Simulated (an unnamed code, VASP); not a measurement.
# NbZn16 (Cmcm) in two plane-wave programs, part 2 of 2

Aim: how closely do two programs agree when they are given the same cell, functional and k mesh? The structure shown is the start of the unnamed-code relaxation below; VASP solves that cell, so the two are compared at the walk's first step.

VASP 6.6.1 and the unnamed code.

So far: The starting structure; the unnamed code: relaxation, r2SCAN.

## (3) VASP: single point, r2SCAN, start cell

Level of this step: r2SCAN; plane waves and PAW (Nb_sv, Zn) (VASP).

The same cell, functional, mesh and smearing now go to VASP, with its own data sets.

Lines of VASP's logs that name or quote its potential files are left out.

Contents of INCAR:

```
SYSTEM = NbZn16
PREC = Accurate
ENCUT = 440
EDIFF = 1E-06
NELM = 120
ISMEAR = -1
SIGMA = 0.05
LREAL = Auto
ALGO = Normal
METAGGA = R2SCAN
LASPH = .TRUE.
NBANDS = 240
LORBIT = 11
LWAVE = .FALSE.
LCHARG = .FALSE.
ISIF = 2
GGA_COMPAT = .FALSE.
LMIXTAU = .TRUE.
KPAR = 4
```

Contents of POSCAR:

```
NbZn16
1.0
    3.8094120000     -5.6451150000      0.0000000000
    3.8094120000      5.6451150000      0.0000000000
    0.0000000000      0.0000000000     11.5097920000
Nb Zn
2 32
Direct
    0.0476799853      0.9523200147      0.7500000000
    0.9523200147      0.0476799853      0.2500000000
    0.7537150229      0.6498404340      0.3659412785
    0.3551576812      0.9816949616      0.9312442831
    0.6200253671      0.3799746329      0.9674285165
    0.0183050384      0.6448423188      0.5687557169
    0.1913599224      0.4820450546      0.2500000000
    0.6498404340      0.7537150229      0.8659412785
    0.3799746329      0.6200253671      0.4674285165
    0.3501595660      0.2462849771      0.1340587215
    0.1755232621      0.8244767379      0.3601211907
    0.9816949616      0.3551576812      0.0687557169
    0.2462849771      0.3501595660      0.8659412785
    0.6448423188      0.0183050384      0.4312442831
    0.8086400776      0.5179549454      0.7500000000
    0.2462849771      0.3501595660      0.6340587215
    0.3799746329      0.6200253671      0.0325714835
    0.3501595660      0.2462849771      0.3659412785
    0.7537150229      0.6498404340      0.1340587215
    0.5179549454      0.8086400776      0.2500000000
    0.0000000000      0.0000000000      0.0000000000
    0.6200253671      0.3799746329      0.5325714835
    0.2909678545      0.7090321455      0.7500000000
    0.4820450546      0.1913599224      0.7500000000
    0.6448423188      0.0183050384      0.0687557169
    0.6498404340      0.7537150229      0.6340587215
    0.1755232621      0.8244767379      0.1398788093
    0.0183050384      0.6448423188      0.9312442831
    0.0000000000      0.0000000000      0.5000000000
    0.9816949616      0.3551576812      0.4312442831
    0.3551576812      0.9816949616      0.5687557169
    0.7090321455      0.2909678545      0.2500000000
    0.8244767379      0.1755232621      0.8601211907
    0.8244767379      0.1755232621      0.6398788093
```

Contents of KPOINTS:

```
Automatic mesh
0
Gamma
6 6 4
0 0 0
```

The projector-augmented-wave data sets are Nb_sv and Zn (PBE family, release 64).

Command:

```bash
> mpirun -np 4 vasp_std
```

Numbers of over 12 decimals in the logs are rounded to 6 here.

The log of the run:

```text
[banner, memory and clock lines left out]
running    4 mpi-ranks, on    1 nodes
[...]
|                                                                             |
|               ----> ADVICE to this user running VASP <----                  |
|                                                                             |
|     You enforced a specific xc type in the INCAR file but a different       |
|     [... a line on the potential file left out ...]
|     I HOPE YOU KNOW WHAT YOU ARE DOING!                                     |
|                                                                             |

 LDA part: xc-table for (None), standard interpolation
 POSCAR, INCAR and KPOINTS ok, starting setup
[...]
entering main loop
       N       E                     dE             d eps       ncg     rms          rms(c)
DAV:   1     0.398043637270E+04    0.39804E+04   -0.16607E+05 18720   0.252E+03
DAV:   2     0.311453858500E+03   -0.36690E+04   -0.35661E+04 18744   0.643E+02
DAV:   3    -0.340586457541E+03   -0.65204E+03   -0.62879E+03 18744   0.236E+02
DAV:   4    -0.393684691288E+03   -0.53098E+02   -0.50744E+02 22400   0.679E+01
[...]
DAV:  24    -0.336248414906E+03   -0.25999E-05   -0.40404E-07 10256   0.354E-03    0.208E-03
DAV:  25    -0.336248416874E+03   -0.19678E-05   -0.32525E-07 10248   0.259E-03    0.111E-03
DAV:  26    -0.336248417078E+03   -0.20427E-06   -0.21111E-07 10248   0.191E-03
   1 F= -.33624842E+03 E0= -.33621604E+03  d E =-.647593E-01
```

OUTCAR, selected parts (step 3):

```text
  Total       -1.6579018     -0.8494478     -0.9160103      0.0000000     -0.0000000      0.0000000
  in kB       -5.3658828     -2.7492805     -2.9647134      0.0000000     -0.0000000      0.0000000
  external PRESSURE =      -3.6932922 kB  Pullay stress =       0.0000000 kB

 POSITION                                       TOTAL-FORCE (eV/Angst)
 -----------------------------------------------------------------------------------
      3.80941      5.10680      8.63234         0.000000     -0.037034     -0.000000
      3.80941     -5.10680      2.87745         0.000000      0.037034     -0.000000
      5.34672     -0.58638      4.21191         0.056437      0.001579      0.006823
      5.09262      3.53687     10.71843        -0.000390      0.021193     -0.015153
      3.80941     -1.35511     11.13490         0.000000      0.007511     -0.051202
      2.52620      3.53687      6.54626         0.000390      0.021193      0.015153
      2.56528      1.64095      2.87745         0.010416     -0.038140     -0.000000
      5.34672      0.58638      9.96680         0.056437     -0.001579      0.006823
      3.80941      1.35511      5.38000         0.000000     -0.007511     -0.051202
      2.27210     -0.58638      1.54299        -0.056437      0.001579     -0.006823
      3.80941      3.66342      4.14492         0.000000     -0.002221     -0.026745
      5.09262     -3.53687      0.79136        -0.000390     -0.021193      0.015153
      2.27210      0.58638      9.96680        -0.056437     -0.001579      0.006823
      2.52620     -3.53687      4.96353         0.000390     -0.021193     -0.015153
[...]
-----------------------------------------------------------------------------------
    total drift:                                0.000000     -0.000000      0.000000

  FREE ENERGIE OF THE ION-ELECTRON SYSTEM (eV)
  ---------------------------------------------------
  free  energy   TOTEN  =      -336.2484170782 eV

  energy  without entropy=     -336.1836578139  energy(sigma->0) =     -336.21603745

[... 2 further parts left out ...]
[key lines of the parts left out:]
E-fermi :   3.9384
```

The PAW data sets were made with PBE, which is usual practice but a small mismatch for other functionals.

## (4) Side by side

Known differences besides the potentials themselves: VASP keeps PBE cores, the unnamed code makes them for the functional; the cutoff is 500 eV in the unnamed code and 440 eV in VASP (PREC = Accurate, projectors in real space). Total energies have different zeros and are not compared.

Forces on 7 of the 34 atoms, those with the largest forces and the largest differences (eV/Å; atoms numbered as in POSCAR):

| atom | unnamed code x, y, z | VASP x, y, z |
| --- | --- | --- |
| Zn3 | 0.023, 0.003, 0.027 | 0.056, 0.002, 0.007 |
| Zn8 | 0.023, -0.003, 0.027 | 0.056, -0.002, 0.007 |
| Zn10 | -0.023, 0.003, -0.027 | -0.056, 0.002, -0.007 |
| Zn13 | -0.023, -0.003, 0.027 | -0.056, -0.002, 0.007 |
| Zn16 | -0.023, -0.003, -0.027 | -0.056, -0.002, -0.007 |
| Zn19 | 0.023, 0.003, -0.027 | 0.056, 0.002, -0.007 |
| Zn26 | 0.023, -0.003, -0.027 | 0.056, -0.002, -0.007 |

The forces differ by 15 meV/Å r.m.s., which is 60.9 % of the r.m.s. force of 0.024 eV/Å (both taken over all components).

## (5) Summary of results

| Item | Value |
| --- | --- |
| r.m.s. force difference (single point, r2SCAN, start cell) | 15 meV/Å |

**Reading.** The r.m.s. force difference is 15 meV/Å (single point, r2SCAN, start cell), beyond the 12 meV/Å picked in this series as the mark of a large difference. What causes the difference of the single point, r2SCAN, start cell pair stays open here. Such differences can come from data sets, numerical settings and the points named under the comparisons, not from the functional's error against experiment.

[Lines on the potential files, build, host, timing and source positions are cut from VASP's logs without a mark.]

[Logs are printed without paths, hosts, clocks, repeated set-up lines and the standing remarks that a program may print on its own settings, such as how far it seeks lower states.]

[Hosts, paths, dates, database ids (printed as entryN), source tags and the programs' standing remarks are cut or masked in the printed files.]

[VASP runs that did not converge can be left out without a line of their own.]
